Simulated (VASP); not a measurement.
# NiTe2 under strain, part 4 of 5

Aim: follow the pressure of NiTe2 through compression, expansion and shear. All runs use r2SCAN. Left out of this account: 1 further run (fields: a reference on another mesh). The start is a cell from a database of measured crystal structures.

VASP 6.6.1; r2SCAN, spin-polarised from a ferromagnetic start (one magnetic atom a cell); plane waves and PAW (Ni, Te).

Still holding for the runs below: The k-mesh is coarse for a metal. Spin-orbit coupling is off here; with elements this heavy it splits and shifts levels by tenths of an eV or more.

So far, pressure (GPa): step 2 (bands, cell as listed) -0.834; step 3 (cell volume +4.0 %) -3.64; step 4 (cell volume +8.0 %) -5.83.

The database entry behind the starting cell is an old determination (1938), so it need not match the best structure at ambient conditions.

**5. Bands, sheared, principal strains -1.7, -0.3, +2.1 %**

The cell is sheared at fixed volume, which lowers its symmetry.

INCAR reads:

```
SYSTEM = NiTe2
PREC = Accurate
ENCUT = 400
EDIFF = 1E-06
NELM = 100
ISMEAR = -1
SIGMA = 0.05
LREAL = .FALSE.
ALGO = Normal
METAGGA = R2SCAN
LASPH = .TRUE.
NBANDS = 26
ISPIN = 2
MAGMOM = 1 0 0
LMAXMIX = 4
LORBIT = 11
LWAVE = .FALSE.
LCHARG = .FALSE.
KPAR = 4
```

POSCAR reads:

```
NiTe2
1.0
    3.8327520000     -0.0576060000     -0.0155870000
   -1.9662640000      3.4226740000      0.0130900000
   -0.0213840000      0.0083910000      5.2912350000
Ni Te
1 2
Direct
    0.0000000000      0.0000000000      0.0000000000
    0.3333333333      0.6666666667      0.2500000000
    0.6666666667      0.3333333333      0.7500000000
```

KPOINTS reads:

```
Automatic mesh
0
Gamma
9 9 6
0 0 0
```

KPOINTS_OPT reads:

```
Line mode
16
Line-mode
Reciprocal
  0.00000000   0.50000000   0.00000000 X
  0.00000000   0.00000000   0.00000000 GAMMA

  0.00000000   0.00000000   0.00000000 GAMMA
  0.00000000   0.00000000   0.50000000 Y

  0.00000000   0.50000000   0.50000000 L
  0.00000000   0.00000000   0.00000000 GAMMA

  0.00000000   0.00000000   0.00000000 GAMMA
  0.50000000  -0.50000000  -0.50000000 Z

  0.50000000   0.00000000  -0.50000000 N
  0.00000000   0.00000000   0.00000000 GAMMA

  0.00000000   0.00000000   0.00000000 GAMMA
  0.50000000  -0.50000000   0.00000000 M

  0.50000000   0.00000000   0.00000000 R
  0.00000000   0.00000000   0.00000000 GAMMA
```

The projector-augmented-wave data sets are Ni and Te (PBE family, release 64).

The run is started by

```
mpirun -np 4 vasp_std
```

Output:

```text
[... set-up lines as in an earlier step ...]
 entering main loop
       N       E                     dE             d eps       ncg     rms          rms(c)
DAV:   1     0.536134884443E+02    0.53613E+02   -0.71496E+03 25560   0.634E+02
DAV:   2    -0.594667596889E+02   -0.11308E+03   -0.10444E+03 28130   0.166E+02
DAV:   3    -0.673321806800E+02   -0.78654E+01   -0.77368E+01 31526   0.489E+01
DAV:   4    -0.674891840627E+02   -0.15700E+00   -0.15686E+00 30630   0.690E+00
DAV:   5    -0.674941371954E+02   -0.49531E-02   -0.49527E-02 33034   0.130E+00    0.140E+01
DAV:   6    -0.687760163410E+02   -0.12819E+01   -0.30181E+01 30574   0.814E+01    0.228E+01
DAV:   7    -0.636096314223E+02    0.51664E+01   -0.53616E+00 32272   0.449E+01    0.650E+00
DAV:   8    -0.635565567714E+02    0.53075E-01   -0.21603E+00 32402   0.214E+01    0.484E+00
DAV:   9    -0.634434421721E+02    0.11311E+00   -0.44948E-01 32884   0.810E+00    0.130E+00
DAV:  10    -0.634486386730E+02   -0.51965E-02   -0.39629E-02 38806   0.183E+00    0.628E-01
DAV:  11    -0.634499352603E+02   -0.12966E-02   -0.37261E-03 34368   0.349E-01    0.368E-01
DAV:  12    -0.634497519206E+02    0.18334E-03   -0.29085E-04 31606   0.162E-01    0.203E-01
DAV:  13    -0.634495252569E+02    0.22666E-03   -0.22981E-04 31712   0.215E-01    0.934E-02
DAV:  14    -0.634494797475E+02    0.45509E-04   -0.16312E-04 35372   0.157E-01    0.241E-02
DAV:  15    -0.634494918375E+02   -0.12090E-04   -0.49271E-05 38328   0.533E-02    0.206E-02
DAV:  16    -0.634494975138E+02   -0.56763E-05   -0.15105E-05 28640   0.377E-02    0.160E-02
DAV:  17    -0.634495052893E+02   -0.77755E-05   -0.83684E-05 29640   0.940E-02    0.833E-03
DAV:  18    -0.634495091177E+02   -0.38284E-05   -0.28074E-05 37682   0.452E-02    0.590E-03
DAV:  19    -0.634495103249E+02   -0.12072E-05   -0.25959E-06 20100   0.107E-02    0.526E-03
DAV:  20    -0.634495105772E+02   -0.25235E-06   -0.14666E-06 13552   0.120E-02
   1 F= -.63449511E+02 E0= -.63442462E+02  d E =-.140962E-01  mag=    -0.0004
 Start KPOINTS_OPT (optional k-point list driver)
k-point batch [1-112\112]
       N       E                     dE             ncg
DAV:   1     0.278045838790E+05   -0.10253E+05    11688
DAV:   2     0.147977214392E+05   -0.13007E+05    12932
DAV:   3     0.138409432013E+05   -0.95678E+03    13850
DAV:   4     0.138212387711E+05   -0.19704E+02    14296
DAV:   5     0.138205972559E+05   -0.64152E+00    14788
DAV:   6     0.138205671537E+05   -0.30102E-01    15650
DAV:   7     0.138205661854E+05   -0.96835E-03    15898
DAV:   8     0.138205661692E+05   -0.16174E-04    11062
DAV:   9     0.138205661689E+05   -0.34854E-06     9088
```

Elapsed: 19 min, on 4 MPI ranks of AMD EPYC 7R43, shared host; peak memory 3 GiB; 76 min of CPU time.

From OUTCAR (step 5):

```text
   k-points           NKPTS =    244   k-points in BZ     NKDIM =    244   number of bands    NBANDS=     26

   ENCUT  =  400.0 eV  29.40 Ry    5.42 a.u.   6.25  6.44  8.63*2*pi/ulx,y,z

   NELECT =      22.0000    total number of electrons

 E-fermi :   7.9345

 spin component 1
 k-point     1 :       0.0000    0.0000    0.0000
  band No.  band energies     occupation
    ...
      4       4.1260      1.00000
      5       4.1890      1.00000
      6       5.5416      1.00000
      7       5.6076      1.00000
      8       6.0194      1.00000
      9       7.9858      0.26369
     10       8.2325      0.00257
     11       8.7174      0.00000
     12       8.8373      0.00000
     13      10.2827      0.00000
    ...

 k-point     2 :       0.1111    0.0000    0.0000
  band No.  band energies     occupation
    ...
      6       5.4765      1.00000
      7       5.5163      1.00000
      8       5.9694      1.00000
      9       7.1243      1.00000
     10       7.3670      0.99999
     11       8.5098      0.00001
     12       9.1929      0.00000
     13      10.1374      0.00000
     14      12.7437      0.00000
     15      13.9041      0.00000
    ...

  Total        0.1605875     -0.8773483     -0.3538881      0.5893208     -0.2700586     -0.1523841
  in kB        3.7390676    -20.4278958     -8.2398161     13.7215557     -6.2879563     -3.5480621
  external PRESSURE =      -8.3095481 kB  Pullay stress =       0.0000000 kB

 POSITION                                       TOTAL-FORCE (eV/Angst)
 -----------------------------------------------------------------------------------
      0.00000      0.00000      0.00000        -0.000000     -0.000000      0.000000
     -0.03860      2.26468      1.32634        -0.021220     -0.047436     -0.261830
      1.88371      1.10878      3.96240         0.021220      0.047436      0.261830
 -----------------------------------------------------------------------------------
    total drift:                               -0.000000     -0.000000     -0.000000

  FREE ENERGIE OF THE ION-ELECTRON SYSTEM (eV)
  ---------------------------------------------------
  free  energy   TOTEN  =       -63.4495105772 eV

  energy  without entropy=      -63.4354143810  energy(sigma->0) =      -63.44246248

 magnetization (x)
# of ion       s       p       d       tot
------------------------------------------
    1       -0.000  -0.000   0.001   0.001
    2        0.000  -0.000  -0.000  -0.000
    3        0.000  -0.000  -0.000  -0.000
--------------------------------------------------
tot          0.000  -0.000   0.001   0.001

[... 1 part as in an earlier step ...]

[... 19 further parts left out ...]
```

The path and its labels are those of the sheared lattice, so a letter need not mean the same point as in the unstrained cell.

This step gave:

```yaml
scf_cycles: 20
irreducible_k_points: 244
symmetry_operations: 2
free_energy_toten: -63.4495 eV
energy_at_zero_smearing: -63.4425 eV
fermi_energy: 7.934 eV
pressure: -0.8310 GPa
```

Spin moment in the PAW sphere by atom:

```tsv
atom	spin moment in the PAW sphere (μB)
Ni1	0.0010
Te2	0.0000
Te3	0.0000
```

Both spin channels agree. Electronic bands along the path, in eV, zero at the Fermi level; # counts the bands kept:

```tsv
point	#6	#7	#8	#9	#10	#11	#12	#13
X	-2.94	-2.23	-2.18	-1.90	-0.07	2.08	3.64	6.34
0.53 of the way	-2.28	-1.75	-1.26	-0.48	1.48	1.85	4.44	6.95
Γ	-1.91	0.05	0.30	0.78	0.90	2.35	4.01	5.95
0.47 of the way	-1.91	-0.27	-0.03	1.11	1.17	1.30	4.33	5.92
Y	-1.86	-0.87	-0.54	-0.26	1.54	1.66	4.98	5.41
jump to L	-2.21	-2.17	-2.07	-0.40	0.45	1.16	4.70	5.41
0.53 of the way	-2.24	-1.47	-0.83	-0.12	0.84	1.03	4.11	6.36
Γ	-1.91	0.05	0.30	0.78	0.90	2.35	4.01	5.95
0.47 of the way	-2.13	-1.71	-1.50	-1.29	1.68	1.92	5.16	5.73
Z	-2.20	-2.18	-2.12	-0.48	0.41	1.17	4.73	5.36
jump to N	-2.25	-2.20	-2.11	-0.53	0.22	1.02	4.54	5.27
0.47 of the way	-2.16	-1.50	-1.22	-0.32	0.64	0.71	3.69	6.07
Γ	-1.91	0.05	0.30	0.78	0.90	2.35	4.01	5.95
0.53 of the way	-2.33	-1.83	-1.47	-0.82	1.28	1.88	4.22	6.90
M	-2.97	-2.24	-2.19	-1.91	-0.04	2.04	3.60	6.29
jump to R	-3.22	-2.25	-2.18	-1.90	-0.02	1.84	3.29	5.90
0.53 of the way	-2.17	-1.78	-1.43	-0.46	1.58	1.69	4.30	6.84
Γ	-1.91	0.05	0.30	0.78	0.90	2.35	4.01	5.95
```

Of the projections kept (Ni, Te), the largest for each band there; the rest of the weight can lie on other orbitals:

```tsv
point	#6	#7	#8	#9	#10	#11	#12	#13
X	Te 0.83	Ni 1.00	Ni 0.99	Ni 0.87	Ni 0.70	Te 0.64	Ni 0.59	Te 0.63
Γ	Ni 0.96	Te 0.85	Te 0.85	Ni 0.52	Te 0.51	Te 0.99	Te 0.76	Ni 0.57
Y	Te 0.95	Ni 0.60	Te 0.90	Te 0.90	Te 0.53	Te 0.55	Te 0.58	Ni 0.51
L	Ni 0.96	Ni 0.99	Te 0.79	Te 0.87	Ni 0.53	Ni 0.52	Te 0.51	Te 0.94
Γ	Ni 0.96	Te 0.85	Te 0.85	Ni 0.52	Te 0.51	Te 0.99	Te 0.76	Ni 0.57
Z	Ni 0.97	Ni 0.98	Te 0.79	Te 0.87	Ni 0.53	Ni 0.53	Te 0.53	Te 0.94
```

Force by atom:

```tsv
atom	x (eV/Å)	y (eV/Å)	z (eV/Å)	size
Ni1	0.000	0.000	0.000	0.000
Te2	-0.021	-0.047	-0.262	0.267
Te3	0.021	0.047	0.262	0.267
```

 The pressure is -0.83 GPa, and the symmetry operations fall from 12 to 2.

**6. Bands, volume times 0.96**

The cell is compressed evenly, with fractional positions held.

INCAR is that of step 5.

POSCAR reads:

```
NiTe2
1.0
    3.8167098062      0.0000000000      0.0000000000
   -1.9083549031      3.3053676510      0.0000000000
    0.0000000000      0.0000000000      5.2362614762
Ni Te
1 2
Direct
    0.0000000000      0.0000000000      0.0000000000
    0.3333333333      0.6666666667      0.2500000000
    0.6666666667      0.3333333333      0.7500000000
```

KPOINTS is that of step 5.

KPOINTS_OPT reads:

```
Line mode
16
Line-mode
Reciprocal
  0.00000000   0.00000000   0.00000000 GAMMA
  0.50000000   0.00000000   0.00000000 M

  0.50000000   0.00000000   0.00000000 M
  0.33333333   0.33333333   0.00000000 K

  0.33333333   0.33333333   0.00000000 K
  0.00000000   0.00000000   0.00000000 GAMMA

  0.00000000   0.00000000   0.00000000 GAMMA
  0.00000000   0.00000000   0.50000000 A

  0.00000000   0.00000000   0.50000000 A
  0.50000000   0.00000000   0.50000000 L

  0.50000000   0.00000000   0.50000000 L
  0.33333333   0.33333333   0.50000000 H

  0.33333333   0.33333333   0.50000000 H
  0.00000000   0.00000000   0.50000000 A

  0.50000000   0.00000000   0.50000000 L
  0.50000000   0.00000000   0.00000000 M

  0.33333333   0.33333333   0.00000000 K
  0.33333333   0.33333333   0.50000000 H
```

The run is started by

```
mpirun -np 4 vasp_std
```

Output:

```text
[... set-up lines as in an earlier step ...]
 entering main loop
       N       E                     dE             d eps       ncg     rms          rms(c)
DAV:   1     0.551048317440E+02    0.55105E+02   -0.71979E+03  6480   0.641E+02
DAV:   2    -0.592151498510E+02   -0.11432E+03   -0.10582E+03  7184   0.169E+02
DAV:   3    -0.672187234556E+02   -0.80036E+01   -0.78741E+01  7826   0.495E+01
DAV:   4    -0.673781217170E+02   -0.15940E+00   -0.15925E+00  7858   0.702E+00
DAV:   5    -0.673830902901E+02   -0.49686E-02   -0.49681E-02  8228   0.131E+00    0.144E+01
DAV:   6    -0.682092278086E+02   -0.82614E+00   -0.27804E+01  7782   0.789E+01    0.218E+01
DAV:   7    -0.635336990719E+02    0.46755E+01   -0.50863E+00  8252   0.462E+01    0.624E+00
DAV:   8    -0.635756676319E+02   -0.41969E-01   -0.19414E+00  8230   0.204E+01    0.495E+00
DAV:   9    -0.634395695647E+02    0.13610E+00   -0.47581E-01  8228   0.881E+00    0.125E+00
DAV:  10    -0.634453533687E+02   -0.57838E-02   -0.38972E-02  9896   0.183E+00    0.656E-01
DAV:  11    -0.634464083402E+02   -0.10550E-02   -0.32774E-03  7872   0.304E-01    0.394E-01
DAV:  12    -0.634461408968E+02    0.26744E-03   -0.29881E-04  8168   0.191E-01    0.216E-01
DAV:  13    -0.634458701732E+02    0.27072E-03   -0.34705E-04  7960   0.260E-01    0.904E-02
DAV:  14    -0.634458245696E+02    0.45604E-04   -0.14025E-04  9700   0.138E-01    0.194E-02
DAV:  15    -0.634458285529E+02   -0.39833E-05   -0.22963E-05  9816   0.339E-02    0.138E-02
DAV:  16    -0.634458297878E+02   -0.12349E-05   -0.86063E-07  4018   0.722E-03    0.102E-02
DAV:  17    -0.634458303383E+02   -0.55046E-06   -0.99292E-07  3620   0.995E-03
   1 F= -.63445830E+02 E0= -.63439013E+02  d E =-.136352E-01  mag=     0.0008
 Start KPOINTS_OPT (optional k-point list driver)
k-point batch [1-62\144]
       N       E                     dE             ncg
DAV:   1     0.130422058835E+05   -0.94359E+04     6480
DAV:   2     0.586677333214E+04   -0.71754E+04     7076
DAV:   3     0.534182848262E+04   -0.52494E+03     7920
DAV:   4     0.533102008995E+04   -0.10808E+02     7844
DAV:   5     0.533067552108E+04   -0.34457E+00     8344
DAV:   6     0.533065975108E+04   -0.15770E-01     8666
DAV:   7     0.533065922910E+04   -0.52198E-03     8812
DAV:   8     0.533065921664E+04   -0.12465E-04     6356
DAV:   9     0.533065921627E+04   -0.36531E-06     5340
[...]
k-point batch [125-144\144]
       N       E                     dE             ncg
DAV:   1     0.291651452519E+05   -0.97692E+04     2080
DAV:   2     0.268837132752E+05   -0.22814E+04     2426
DAV:   3     0.267282358421E+05   -0.15548E+03     2524
DAV:   4     0.267251443397E+05   -0.30915E+01     2520
DAV:   5     0.267250437361E+05   -0.10060E+00     2712
DAV:   6     0.267250380794E+05   -0.56567E-02     2828
DAV:   7     0.267250378460E+05   -0.23347E-03     2886
DAV:   8     0.267250378401E+05   -0.58330E-05     2140
DAV:   9     0.267250378400E+05   -0.16516E-06     2028
```

Elapsed: 7.4 min, on 4 MPI ranks; peak memory 1.2 GiB; 30 min of CPU time.

Parts of OUTCAR (step 6):

```text
   ENCUT  =  400.0 eV  29.40 Ry    5.42 a.u.   6.22  6.22  8.54*2*pi/ulx,y,z

   NELECT =      22.0000    total number of electrons

 E-fermi :   8.5366

 spin component 1
 k-point     1 :       0.0000    0.0000    0.0000
  band No.  band energies     occupation
    ...
      4       4.5507      1.00000
      5       4.5507      1.00000
      6       6.0119      1.00000
      7       6.0120      1.00000
      8       6.4828      1.00000
      9       8.7598      0.01138
     10       8.7598      0.01138
     11       9.4421      0.00000
     12       9.4421      0.00000
     13      11.0452      0.00000
    ...

 k-point     2 :       0.1111    0.0000    0.0000
  band No.  band energies     occupation
    ...
      6       5.9224      1.00000
      7       5.9543      1.00000
      8       6.4180      1.00000
      9       7.5973      1.00000
     10       8.0845      0.99988
     11       9.1623      0.00000
     12       9.9715      0.00000
     13      10.8707      0.00000
     14      13.3910      0.00000
     15      14.5609      0.00000
    ...

  Total        1.2625047      1.2625047      0.8038709      0.0000000      0.0000000      0.0000000
  in kB       30.6205749     30.6205749     19.4969495      0.0000000      0.0000000      0.0000000
  external PRESSURE =      26.9126998 kB  Pullay stress =       0.0000000 kB

 POSITION                                       TOTAL-FORCE (eV/Angst)
 -----------------------------------------------------------------------------------
      0.00000      0.00000      0.00000         0.000000      0.000000      0.000000
     -0.00000      2.20358      1.30907         0.000000     -0.000000     -0.024899
      1.90835      1.10179      3.92720        -0.000000      0.000000      0.024899
 -----------------------------------------------------------------------------------
    total drift:                               -0.000000     -0.000000     -0.000000

  FREE ENERGIE OF THE ION-ELECTRON SYSTEM (eV)
  ---------------------------------------------------
  free  energy   TOTEN  =       -63.4458303383 eV

  energy  without entropy=      -63.4321951706  energy(sigma->0) =      -63.43901275

 magnetization (x)
# of ion       s       p       d       tot
------------------------------------------
    1        0.000  -0.000   0.001   0.001
    2        0.000  -0.000  -0.000  -0.000
    3        0.000  -0.000  -0.000  -0.000
--------------------------------------------------
tot          0.000  -0.000   0.001   0.001

[... 4 parts as in an earlier step ...]

[... 17 further parts left out ...]
```

This step gave:

```yaml
scf_cycles: 17
irreducible_k_points: 62
symmetry_operations: 12
free_energy_toten: -63.4458 eV
energy_at_zero_smearing: -63.4390 eV
fermi_energy: 8.537 eV
pressure: 2.691 GPa
moment_of_the_cell_from_the_last_line_of_the_log: 0 μB
```

Both spin channels agree. The electronic bands at the labelled points (eV, zero at the Fermi level; # counts the bands kept):

```tsv
point	#6	#7	#8	#9	#10	#11	#12	#13
Γ	-2.05	0.22	0.22	0.91	0.91	2.51	4.02	6.24
0.47 of the way	-2.39	-1.88	-1.38	-0.48	1.61	1.91	4.36	7.12
M	-3.25	-2.39	-2.33	-2.01	-0.09	2.10	3.48	6.26
0.53 of the way	-2.76	-2.38	-2.23	-1.50	-0.29	0.61	3.85	5.30
K	-2.47	-2.36	-1.76	-1.76	-0.44	-0.44	3.27	7.89
0.53 of the way	-2.40	-2.05	-1.93	0.34	0.69	1.59	4.96	5.91
Γ	-2.05	0.22	0.22	0.91	0.91	2.51	4.02	6.24
0.47 of the way	-2.04	-0.12	-0.12	1.23	1.32	1.32	4.35	6.16
A	-1.92	-0.83	-0.39	-0.39	1.71	1.71	5.06	5.61
0.47 of the way	-2.27	-1.20	-0.94	-0.75	0.59	0.75	4.37	5.71
L	-2.36	-2.33	-2.30	-0.49	0.36	1.21	4.73	5.28
0.47 of the way	-2.45	-2.38	-2.09	-1.74	1.47	1.91	5.57	6.42
H	-2.74	-2.42	-2.12	-2.12	2.22	2.22	7.25	7.25
0.53 of the way	-2.29	-1.54	-1.24	-1.05	0.37	1.27	5.48	6.21
A	-1.92	-0.83	-0.39	-0.39	1.71	1.71	5.06	5.61
jump to L	-2.36	-2.33	-2.30	-0.49	0.36	1.21	4.73	5.28
0.47 of the way	-2.54	-2.39	-2.32	-1.40	0.99	1.08	3.72	4.69
M	-3.25	-2.39	-2.33	-2.01	-0.09	2.10	3.48	6.26
jump to K	-2.47	-2.36	-1.76	-1.76	-0.44	-0.44	3.27	7.89
0.47 of the way	-3.01	-2.42	-1.97	-1.97	0.65	0.65	4.65	8.12
H	-2.74	-2.42	-2.12	-2.12	2.22	2.22	7.25	7.25
```

Of the projections kept (Ni, Te), the largest for each band there; the rest of the weight can lie on other orbitals:

```tsv
point	#6	#7	#8	#9	#10	#11	#12	#13
Γ	Ni 0.96	Te 0.84	Te 0.84	Te 0.51	Te 0.51	Te 0.99	Te 0.78	Ni 0.57
M	Te 0.82	Ni 1.00	Ni 0.99	Ni 0.85	Ni 0.70	Te 0.63	Ni 0.60	Te 0.61
K	Ni 0.99	Te 0.77	Ni 0.81	Ni 0.81	Ni 0.75	Ni 0.75	Ni 0.60	Te 0.74
Γ	Ni 0.96	Te 0.84	Te 0.84	Te 0.51	Te 0.51	Te 0.99	Te 0.78	Ni 0.57
A	Te 0.95	Ni 0.57	Te 0.89	Te 0.89	Te 0.54	Te 0.54	Te 0.62	Ni 0.52
L	Ni 0.97	Te 0.78	Ni 0.98	Te 0.86	Ni 0.54	Ni 0.54	Te 0.53	Te 0.94
```

 The pressure is 2.69 GPa.

For the pressure, step 2 gave -0.834 GPa; this run, with cell volume -4.0 %, gives 2.69 GPa.

[end of part 4 of 5]

[Lines on the potential files, build, host, timing and source positions are cut from VASP's logs without a mark.]

[Logs are printed without paths, hosts, clocks, repeated set-up lines and the standing remarks that a program may print on its own settings, such as how far it seeks lower states.]

[Hosts, paths, dates, database ids (printed as entryN), source tags and the programs' standing remarks are cut or masked in the printed files.]

[A measured line is paired with the nearest computed mode of its activity, which favours agreement.]

[In band tables of VASP the shares of atoms and orbitals are scaled to a sum of 1 inside the atoms' spheres.]
